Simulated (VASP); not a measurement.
# Si6CO in VASP: single point with PBE+D3(BJ)

Aim: the single point of Si6CO with PBE+D3(BJ).

Everything below comes from runs of VASP 6.6.1. Logs are shortened: lines on timing, memory, paths and dates and some standing lists are left out, and cuts for length are marked.

### 1 The cell of the first run

The cell holds a slab with vacuum, 8 atoms: a = 3.816 Å, b = 3.816 Å, c = 26.141 Å, α = 90.00°, β = 90.00°, γ = 120.00°.

### 2 Single point, PBE+D3(BJ)

INCAR

```
  PREC = Accurate
  ENCUT = 1000
  EDIFF = 1E-6
  ISMEAR = 0
  SIGMA = 0.05
  LREAL = F
  LASPH = T
  NELM = 120
  ALGO = Normal
  ISIF = 2
  LWAVE = F
  LCHARG = F
  LDIPOL = T
  IDIPOL = 3
  DIPOL = 0.5 0.5 0.365
  GGA = PE
  IVDW = 12
  NBANDS = 27
  GGA_COMPAT = F
  NELMDL = -8
```

KPOINTS

```
regular mesh
0
Gamma
  9 9 1
```

POSCAR

```
Si6CO
1.0
    3.8155170209      0.0000000000      0.0000000000
   -1.9077585104      3.3043346686      0.0000000000
    0.0000000000      0.0000000000     26.1413829667
Si O C
6 1 1
Direct
    0.6666666667      0.3333333333      0.1530140928
    0.3333333333      0.6666666667      0.1834893547
    0.3333333333      0.6666666667      0.2737601106
    0.6666666667      0.3333333333      0.3029156836
    0.6666666667      0.3333333333      0.3943831624
    0.3333333333      0.6666666667      0.4204591234
    0.6666666667      0.8333333333      0.5734732162
    0.6666666667      0.8333333333      0.6174647679
```

Potentials or basis: VASP PAW PBE potentials, release 64 (Si, O_h, C_h).

Launch:

```bash
cat potpaw_PBE.64/Si/POTCAR potpaw_PBE.64/O_h/POTCAR potpaw_PBE.64/C_h/POTCAR > POTCAR
mpirun -np 1 vasp_std > vasp.out
```

OUTCAR:

```text
PREC = Accurate
   ENCUT = 1000
   EDIFF = 1E-6
   ISMEAR = 0
   LREAL = F
   LASPH = T
   NELM = 120
   ISIF = 2
   GGA = PE
   IVDW = 12
   NELMDL = -8
 IVDW          = 12

 ion  position               nearest neighbor table
   1  0.667  0.333  0.153-   2 2.34   2 2.34   2 2.34
   2  0.333  0.667  0.183-   1 2.34   1 2.34   1 2.34   3 2.36
   3  0.333  0.667  0.274-   4 2.33   4 2.33   4 2.33   2 2.36
   4  0.667  0.333  0.303-   3 2.33   3 2.33   3 2.33   5 2.39
   5  0.667  0.333  0.394-   6 2.31   6 2.31   6 2.31   4 2.39
   6  0.333  0.667  0.420-   5 2.31   5 2.31   5 2.31
   7  0.667  0.833  0.573-   8 1.15
   8  0.667  0.833  0.617-   7 1.15

  LATTYP: Found a hexagonal cell.
 ALAT       =     3.8155170209
 C/A-ratio  =     6.8513343863

  Lattice vectors:

 A1 = (   3.8155170209,   0.0000000000,   0.0000000000)
 A2 = (  -1.9077585104,   3.3043346686,   0.0000000000)
 A3 = (   0.0000000000,   0.0000000000,  26.1413829667)

Analysis of symmetry for initial positions (statically):
=====================================================================
 Subroutine PRICEL returns:
 Original cell was already a primitive cell.

 Routine SETGRP: Setting up the symmetry group for a
 hexagonal supercell.

 Subroutine GETGRP returns: Found  2 space group operations
 (whereof  2 operations were pure point group operations)
 out of a pool of 24 trial point group operations.

The static configuration has the point symmetry C_1h.

Analysis of symmetry for dynamics (positions and initial velocities):
=====================================================================
 Subroutine PRICEL returns:
 Original cell was already a primitive cell.

 Routine SETGRP: Setting up the symmetry group for a
 hexagonal supercell.

 Subroutine GETGRP returns: Found  2 space group operations
 (whereof  2 operations were pure point group operations)
 out of a pool of 24 trial point group operations.

The dynamic configuration has the point symmetry C_1h.

 Subroutine INISYM returns: Found  2 space group operations
 (whereof  2 operations are pure point group operations),
 and found     1 'primitive' translations

----------------------------------------------------------------------------------------

                                     Primitive cell

  volume of cell :     329.5839

  direct lattice vectors                    reciprocal lattice vectors
     3.815517021  0.000000000  0.000000000     0.262087679  0.151316392  0.000000000
    -1.907758510  3.304334669  0.000000000     0.000000000  0.302632784  0.000000000
     0.000000000  0.000000000 26.141382967     0.000000000  0.000000000  0.038253523

  length of vectors
     3.815517021  3.815517021 26.141382967     0.302632784  0.302632784  0.038253523

  position of ions in fractional coordinates (direct lattice)
     0.666666667  0.333333333  0.153014093
     0.333333333  0.666666667  0.183489355
     0.333333333  0.666666667  0.273760111
     0.666666667  0.333333333  0.302915684
     0.666666667  0.333333333  0.394383162
     0.333333333  0.666666667  0.420459123
     0.666666667  0.833333333  0.573473216
     0.666666667  0.833333333  0.617464768

  ion indices of the primitive-cell ions
   primitive index   ion index
                 1           1
                 2           2
                 3           3
                 4           4
                 5           5
                 6           6
                 7           7
                 8           8

----------------------------------------------------------------------------------------

 KPOINTS: regular mesh

Automatic generation of k-mesh.
 Grid dimensions read from file:
 generate k-points for:    9    9    1

 Generating k-lattice:

  Cartesian coordinates                     Fractional coordinates (reciprocal lattice)
     0.029120853  0.016812932  0.000000000     0.111111111  0.000000000  0.000000000
     0.000000000  0.033625865  0.000000000     0.000000000  0.111111111  0.000000000
     0.000000000  0.000000000  0.038253523     0.000000000  0.000000000  1.000000000

  Length of vectors
     0.033625865  0.033625865  0.038253523

  Shift w.r.t. Gamma in fractional coordinates (k-lattice)
     0.000000000  0.000000000  0.000000000

 Subroutine IBZKPT returns following result:
 ===========================================

 Found     25 irreducible k-points:

 Following reciprocal coordinates:
            Coordinates               Weight
  0.000000  0.000000  0.000000      1.000000
  0.111111  0.000000  0.000000      2.000000
  0.000000  0.111111  0.000000      4.000000
  0.222222 -0.000000  0.000000      2.000000
  0.000000  0.222222  0.000000      4.000000
  0.333333  0.000000  0.000000      2.000000
[... 16 lines left out ...]
 -0.222222 -0.444444  0.000000      4.000000
  0.444444  0.333333  0.000000      4.000000
   k-points           NKPTS =     25   k-points in BZ     NKDIM =     25   number of bands    NBANDS=     27
   number of dos      NEDOS =    301   number of ions     NIONS =      8
   total plane-waves  NPLWV = 432000
   dimension x,y,z NGX =    40 NGY =   40 NGZ =  270
   dimension x,y,z NGXF=    80 NGYF=   80 NGZF=  540
   ions per type =               6   1   1
   NGX,Y,Z   is equivalent  to a cutoff of  17.43, 17.43, 17.17 a.u.
   NGXF,Y,Z  is equivalent  to a cutoff of  34.86, 34.86, 34.34 a.u.
 SYSTEM =  unknown system
   PREC   = accura    normal or accurate (medium, high low for compatibility)
   ISTART =      0    job   : 0-new  1-cont  2-samecut
   ICHARG =      2    charge: 1-file 2-atom 10-const
   ISPIN  =      1    spin polarized calculation?
   LNONCOLLINEAR =      F non collinear calculations
   LSORBIT =      F    spin-orbit coupling
   LASPH  =      T    aspherical Exc in radial PAW
   ENCUT  = 1000.0 eV  73.50 Ry    8.57 a.u.   9.84  9.84 67.40*2*pi/ulx,y,z
   NELM   =    120;   NELMIN=  2; NELMDL= -8     # of ELM steps
   EDIFF  = 0.1E-05   stopping-criterion for ELM
   LREAL  =      F    real-space projection
   EDIFFG = 0.1E-04   stopping-criterion for IOM
   NSW    =      0    number of steps for IOM
   IBRION =     -1    ionic relax: 0-MD 1-quasi-New 2-CG
   NFREE  =      0    steps in history (QN), initial steepest desc. (CG)
   ISIF   =      2    stress and relaxation
   ISYM   =      2    0-nonsym 1-usesym 2-fastsym
   POTIM  = 0.5000    time-step for ionic-motion
   TEBEG  =    0.0;   TEEND  =   0.0 temperature during run
   PSTRESS=    0.0 pullay stress
   NELECT =      34.0000    total number of electrons
   NUPDOWN=      -1.0000    fix difference up-down
   EMIN   =  10.00;   EMAX   =-10.00  energy-range for DOS
   EFERMI =   0.00;   METHOD = LEGACY
   ISMEAR =     0;   SIGMA  =   0.05  broadening in eV -4-tet -1-fermi 0-gaus
   EFERMI_NEDOS =   21; number of points for ismear=-14 and -15
   IALGO  =     38    algorithm
   IMIX   =      4    mixing-type and parameters
     AMIX     =   0.40;   BMIX     =  1.00
     AMIX_MAG =   1.60;   BMIX_MAG =  1.00
  volume/ion in A,a.u.               =      41.20       278.02
  Fermi-wavevector in a.u.,A,eV,Ry     =   0.767796  1.450924  8.020779  0.589511
  Thomas-Fermi vector in A             =   1.868430
   LORBIT       =      0    0 simple, 1 ext, 2 COOP (PROOUT), +10 PAW based schemes
   GGA     = PE    functional components
   LHFCALC =     F    Hartree Fock is set to
   AEXX    =    0.0000 exact exchange contribution
   IVDW    =    12    specifies the selected vdW correction
   LEPSILON=     F    determine dielectric tensor
   LRPA    =     F    only Hartree local field effects (RPA)
 non-spin polarized calculation
 Gauss-broadening in eV      SIGMA  =   0.05
  energy-cutoff  :     1000.00
  volume of cell :      329.58
 maximum number of plane-waves:     23719
   NGX = 19   NGY = 19   NGZ =135

 dipolmoment           0.000000      0.000000     -0.003447 electrons x Angstroem

 number of electron      34.0000000 magnetization

 dipolmoment           0.000000      0.000000      0.011361 electrons x Angstroem

 Free energy of the ion-electron system (eV)
  ---------------------------------------------------
  ext. energy  EPLUGINS =         0.00000000
  ---------------------------------------------------
  free energy    TOTEN  =       -45.00379232 eV

  energy without entropy =      -45.00086796  energy(sigma->0) =      -45.00233014

 E-fermi :  -0.3053     XC(G=0):  -4.9634

 val. band max:       -0.3264595043   @ k =   0.0000   0.0000   0.0000
 cond. band min:      -0.2159022404   @ k =   0.2222   0.1111   0.0000
 fundamental gap:      0.1105572639
 Fermi energy:        -0.3053001968

 k-point     1 :       0.0000    0.0000    0.0000
  band No.  band energies     occupation
      1     -25.1257      2.00000
      2     -12.1581      2.00000
      3     -11.3455      2.00000
      4     -10.4116      2.00000
      5     -10.2478      2.00000
      6      -7.5133      2.00000
[... 19 lines left out ...]
     26       3.0420      0.00000
     27       3.0420      0.00000

 k-point     2 :       0.1111    0.0000    0.0000
  band No.  band energies     occupation
      1     -25.1220      2.00000
      2     -12.0129      2.00000
      3     -11.2002      2.00000
      4     -10.2709      2.00000
      5     -10.2293      2.00000
      6      -7.5787      2.00000
[... 19 lines left out ...]
     26       3.4594      0.00000
     27       3.5621      0.00000

 k-point     3 :       0.0000    0.1111    0.0000
  band No.  band energies     occupation
      1     -25.1220      2.00000
      2     -12.0129      2.00000
      3     -11.2002      2.00000
      4     -10.2709      2.00000
      5     -10.2293      2.00000
      6      -7.5786      2.00000
[... 594 lines left out ...]
      1     -25.0920      2.00000
      2     -10.1454      2.00000
      3      -9.7331      2.00000
      4      -9.0253      2.00000
      5      -8.0194      2.00000
      6      -7.9183      2.00000
[... 19 lines left out ...]
     26       4.1684      0.00000
     27       4.9185      0.00000

 k-point    24 :       0.4444    0.3333    0.0000
  band No.  band energies     occupation
      1     -25.0920      2.00000
      2     -10.1454      2.00000
      3      -9.7330      2.00000
      4      -9.0253      2.00000
      5      -8.0196      2.00000
      6      -7.9182      2.00000
[... 19 lines left out ...]
     26       4.1664      0.00000
     27       4.9189      0.00000

 [... further k-points ...]

------------------------ aborting loop because EDIFF is reached ----------------------------------------

 vacuum level on the upper side and lower side of the slab       (xc-potential included)        -0.109        -0.262

 Edisp (eV)   -1.76173

 E8    (eV) :    -0.7348

  FORCE on cell =-STRESS in cart. coord.  units (eV):
  Direction    XX          YY          ZZ          XY          YZ          ZX
  --------------------------------------------------------------------------------------
  -------------------------------------------------------------------------------------
  Total       0.67173     0.66949    -2.18137     0.00193     0.00375     0.00650
  in kB       3.26540     3.25455   -10.60413     0.00940     0.01823     0.03158
  external pressure =       -1.36 kB  Pullay stress =        0.00 kB

 VOLUME and BASIS-vectors are now :
 -----------------------------------------------------------------------------
  energy-cutoff  :     1000.00
  volume of cell :      329.58
      direct lattice vectors                 reciprocal lattice vectors
     3.815517021  0.000000000  0.000000000     0.262087679  0.151316392  0.000000000
    -1.907758510  3.304334669  0.000000000     0.000000000  0.302632784  0.000000000
     0.000000000  0.000000000 26.141382967     0.000000000  0.000000000  0.038253523

 POSITION                                       TOTAL-FORCE (eV/Angst)
 -----------------------------------------------------------------------------------
      1.90776      1.10144      4.00000        -0.000152     -0.000088      0.503774
     -0.00000      2.20289      4.79667        -0.000106     -0.000061     -0.597168
     -0.00000      2.20289      7.15647         0.000878      0.000507      0.118331
      1.90776      1.10144      7.91863        -0.000290     -0.000167     -0.003280
      1.90776      1.10144     10.30972         0.000079      0.000046      0.001121
     -0.00000      2.20289     10.99138        -0.002607     -0.001505      0.006323
      0.95388      2.75361     14.99138         0.003732      0.002155      1.511856
      0.95388      2.75361     16.14138        -0.001534     -0.000886     -1.540960
 -----------------------------------------------------------------------------------
    total drift:                               -0.000069     -0.000040     -0.000021

  FREE ENERGIE OF THE ION-ELECTRON SYSTEM (eV)
  ---------------------------------------------------
  free  energy   TOTEN  =       -46.7655201875 eV

  energy  without entropy=      -46.7625958203  energy(sigma->0) =      -46.76405800

 vacuum level on the upper side and lower side of the slab         4.433         4.293
```

Wall time 20 min (1 thread of Intel Xeon Platinum 8259CL at 2.50GHz (Skylake/Cascade Lake), shared host); peak memory 1.1 GiB.

Results:

```yaml
Free_energy: -46.7655 eV
Largest_force: 1.541 eV/Å
Band_gap_on_the_k_mesh: zero (bands 17 and 18 overlap by 0.08 eV)
Dispersion_energy_per_atom: -0.220 eV
```

Forces on the atoms (eV/Å):
```
Si   0.000  0.000  0.504
Si   0.000  0.000 -0.597
Si   0.001  0.001  0.118
Si   0.000  0.000 -0.003
Si   0.000  0.000  0.001
Si  -0.003 -0.002  0.006
O    0.004  0.002  1.512
C   -0.002 -0.001 -1.541
```

The gap in the log of VASP goes by the Fermi energy; the results here count the filled bands.